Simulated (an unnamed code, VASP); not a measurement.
# LiCa12C24 (start site: Li_i hop between voids (2.4 A)): VASP beside the unnamed code, part 2 of 2

Wanted: the spread between two codes on one cell, functional and k mesh. The unnamed-code run is a path of several images between two structures; VASP solves one of them, and the two are compared there.

VASP 6.6.1 and the unnamed code.

So far: The starting structure; the unnamed code: path of images, r2SCAN.

## 3. VASP: single point, r2SCAN

Level of this step: r2SCAN, spin-polarised from a ferromagnetic start; plane waves and PAW (Ca_sv, C, Li_sv) (VASP).

The same cell, functional and mesh now go to VASP, with its own data sets.

Lines of VASP's logs that name or quote its potential files are left out.

The input, INCAR:

```
SYSTEM = LiCa12C24
PREC = Accurate
ENCUT = 720
EDIFF = 1E-06
NELM = 200
ISMEAR = 0
SIGMA = 0.01
LREAL = Auto
ALGO = Normal
METAGGA = R2SCAN
LASPH = .TRUE.
NBANDS = 136
ISPIN = 2
MAGMOM = 0 0 0 0 0.04 0.03 0.03 0.05 0 0 0 0 0 -0 0 -0 -0 -0 0 0 0.01 0.01 0.02 0.01 0.01 0.01 0.01 0.02 -0 -0 0 0 -0 0 -0 0 0
LORBIT = 11
LWAVE = .FALSE.
LCHARG = .FALSE.
ISIF = 2
NUPDOWN = 1
GGA_COMPAT = .FALSE.
LMIXTAU = .TRUE.
```

The input, POSCAR:

```
LiCa12C24
1.0
    0.0000000000    -11.4720295425      0.0000000000
   -7.1618254919      3.8240098475      0.0005257728
    2.1659881308      0.0000000000     -7.0781492066
Ca C Li
12 24 1
Direct
    0.0693626593      0.2005045770      0.2458941411
    0.2476490898      0.2884110445      0.7606350872
    0.0728453747      0.7065170850      0.2528767641
    0.2660316402      0.7954688813      0.7431085560
    0.4043467707      0.1925225427      0.2087725449
    0.6012794715      0.2900651160      0.7707497185
    0.4090043195      0.7027635241      0.2360925780
    0.6013195696      0.8207753096      0.7700183173
    0.7350479681      0.2028305461      0.2587308616
    0.9299994498      0.3015199250      0.7601754885
    0.7332640387      0.7005159037      0.2525649375
    0.9262430814      0.7939704953      0.7574811284
    0.3128266264      0.4146438849      0.4262530953
    0.0165049955      0.0779649656      0.5648278773
    0.1796402762      0.0391705466      0.9380696000
    0.1518099858      0.4518295482      0.0558984486
    0.3195484280      0.9367373908      0.4454741514
    0.0211042226      0.5807833540      0.5640672785
    0.1831300507      0.5552353254      0.9457579562
    0.1466550621      0.9443548392      0.0554940995
    0.6384620853      0.4205655760      0.4428663526
    0.3648069588      0.1102835047      0.5451665218
    0.5061607890      0.0428004977      0.9397926363
    0.4930588343      0.4542583786      0.0412164011
    0.6449705408      0.9213815441      0.4444358752
    0.3588334724      0.5749726816      0.5525071867
    0.5005133898      0.5341838740      0.9127398520
    0.4913712838      0.9464154195      0.0556725477
    0.9798536760      0.4198690333      0.4413430213
    0.6930967042      0.0834341122      0.5679331913
    0.8501327544      0.0536620149      0.9523487026
    0.8183022612      0.4508002813      0.0659430884
    0.9752787728      0.9174876723      0.4416430480
    0.6831346018      0.5809499510      0.5690789117
    0.8485689480      0.5494834281      0.9518839893
    0.8166018238      0.9497384661      0.0618369766
    0.4709232956      0.4220674170      0.5929857918
```

The input, KPOINTS:

```
Automatic mesh
0
Gamma
1 1 1
0 0 0
```

The projector-augmented-wave data sets are Ca_sv, C and Li_sv (PBE family, release 64).

Run with:

```bash
> mpirun -np 4 vasp_gam
```

Numbers of over 12 decimals in the logs are rounded to 6 here.

Output:

```text
[banner, memory and clock lines left out]
running    4 mpi-ranks, on    1 nodes
[...]
|                                                                             |
|               ----> ADVICE to this user running VASP <----                  |
|                                                                             |
|     You enforced a specific xc type in the INCAR file but a different       |
|     [... a line on the potential file left out ...]
|     I HOPE YOU KNOW WHAT YOU ARE DOING!                                     |
|                                                                             |

 LDA part: xc-table for (None), standard interpolation
 POSCAR, INCAR and KPOINTS ok, starting setup
[...]
entering main loop
       N       E                     dE             d eps       ncg     rms          rms(c)
DAV:   1     0.324549929870E+04    0.32455E+04   -0.14438E+05   544   0.215E+03
DAV:   2     0.717416759622E+02   -0.31738E+04   -0.30434E+04   648   0.580E+02
DAV:   3    -0.360993486116E+03   -0.43274E+03   -0.41860E+03   744   0.183E+02
DAV:   4    -0.397079585148E+03   -0.36086E+02   -0.35847E+02   776   0.472E+01
[...]
DAV:  22    -0.330162873281E+03   -0.23910E-05   -0.28044E-06   472   0.645E-03    0.944E-04
DAV:  23    -0.330162871644E+03    0.16373E-05   -0.67844E-07   368   0.378E-03    0.705E-04
DAV:  24    -0.330162870913E+03    0.73098E-06   -0.21430E-07   328   0.186E-03
   1 F= -.33016287E+03 E0= -.33016287E+03  d E =-.127612E-14  mag=     1.0000
```

From OUTCAR (step 3):

```text
  Total        7.6774924      1.5173644      0.3248426     -3.7220222      0.5314498     -0.5184921
  in kB       21.1522235      4.1804836      0.8949724    -10.2545260      1.4641950     -1.4284951
  external PRESSURE =       8.7425598 kB  Pullay stress =       0.0000000 kB

 POSITION                                       TOTAL-FORCE (eV/Angst)
 -----------------------------------------------------------------------------------
     -0.90337     -0.02900     -1.74037         0.013207     -0.003098      0.001082
     -0.41802     -1.73815     -5.38374        -0.015386     -0.005773      0.012068
     -4.51222      1.86604     -1.78953         0.012113     -0.003546     -0.003290
     -4.08744     -0.01004     -5.25942        -0.015173      0.004387      0.007250
     -0.92661     -3.90247     -1.47762         0.007350      0.007243     -0.016538
     -0.40796     -5.78868     -5.45533        -0.019859     -0.000741      0.013339
     -4.52170     -2.00473     -1.67073         0.020165      0.008094     -0.011818
     -4.21040     -3.75970     -5.44987        -0.002707     -0.009817      0.012405
     -0.89223     -7.65687     -1.83123         0.008690      0.000105      0.007712
     -0.51290     -9.51597     -5.38048        -0.013199      0.000539     -0.000422
     -4.46992     -5.73325     -1.78732         0.008413     -0.001711      0.003480
     -4.04558     -7.58974     -5.36115        -0.012743     -0.000118     -0.000177
     -2.04635     -2.00315     -3.01686         0.113846     -0.019380      0.108601
      0.66504      0.10879     -3.99789        -0.106027      0.024063     -0.104405
[...]
-----------------------------------------------------------------------------------
    total drift:                                0.020474     -0.002560     -0.018038

  FREE ENERGIE OF THE ION-ELECTRON SYSTEM (eV)
  ---------------------------------------------------
  free  energy   TOTEN  =      -330.1628709130 eV

  energy  without entropy=     -330.1628709130  energy(sigma->0) =     -330.16287091

 magnetization (x)
# of ion       s       p       d       tot
------------------------------------------
    1        0.000   0.000   0.004   0.004
    2        0.000   0.000   0.003   0.004
    3        0.000   0.000   0.004   0.004
    4        0.000   0.000   0.003   0.003
    5        0.001   0.001   0.048   0.050
    6        0.000   0.000   0.045   0.045
    7        0.000   0.000   0.035   0.035
    8        0.000   0.001   0.043   0.045
    9       -0.000  -0.000   0.004   0.004
   10       -0.000  -0.000   0.002   0.002
   11       -0.000  -0.000   0.005   0.005
   12        0.000  -0.000   0.001   0.001
   13       -0.000   0.001   0.000   0.001
[...]
--------------------------------------------------
tot          0.007   0.176   0.198   0.382

[... 3 further parts left out ...]
[key lines of the parts left out:]
E-fermi :   0.7478
```

The run ends at a pressure of 0.87 GPa, with forces up to 0.17 eV/Å.

## 4. Comparison

Known differences besides the potentials themselves: VASP starts from the moments at which the unnamed code ended; VASP keeps PBE cores, the unnamed code makes them for the functional; fixed occupations in the unnamed code, narrow Gaussian smearing in VASP; the cutoff is 500 eV in the unnamed code and 720 eV in VASP (PREC = Accurate, projectors in real space); in our runs with r2SCAN, forces from VASP's data set Ca_sv part from the unnamed code's all-electron ones, so neither program is the reference here. Total energies have different zeros and are not compared.

Forces on 7 of the 37 atoms, those with the largest forces and the largest differences (eV/Å; atoms numbered as in POSCAR):

```tsv
atom	unnamed code x, y, z	VASP x, y, z
C13	0.005, -0.001, 0.000	0.114, -0.019, 0.109
C17	0.003, 0.000, 0.006	0.128, -0.021, 0.098
C22	-0.007, 0.005, -0.005	-0.139, 0.021, -0.096
C26	0.000, -0.002, -0.007	-0.105, 0.001, -0.119
C27	-0.010, 0.005, 0.010	-0.105, 0.031, 0.123
C29	0.003, -0.002, 0.005	0.109, -0.018, 0.112
C34	-0.004, 0.000, -0.004	-0.106, 0.018, -0.116
```

The forces differ by 70 meV/Å r.m.s., where the r.m.s. force is 0.003 eV/Å in the unnamed code and 0.071 eV/Å in VASP: the atoms lie near their places of rest in the unnamed code, so a percentage would say little (all taken over all components). Moments aren't recorded for both runs of this pair, so they may hold unlike magnetic states.

## 5. Results

```yaml
r_m_s_force_difference_single_point_r2scan: 70 meV/Å
```

What this shows: The r.m.s. force difference is 70 meV/Å (single point, r2SCAN), beyond the 12 meV/Å picked in this series as the mark of a large difference. What causes the difference of the single point, r2SCAN pair stays open here. Such differences can come from data sets, numerical settings and the points named under the comparisons, not from the functional's error against experiment.

[Lines on the potential files, build, host, timing and source positions are cut from VASP's logs without a mark.]

[Logs are printed without paths, hosts, clocks, repeated set-up lines and the standing remarks that a program may print on its own settings, such as how far it seeks lower states.]

[Hosts, paths, dates, database ids (printed as entryN), source tags and the programs' standing remarks are cut or masked in the printed files.]

[VASP runs that did not converge can be left out without a line of their own.]
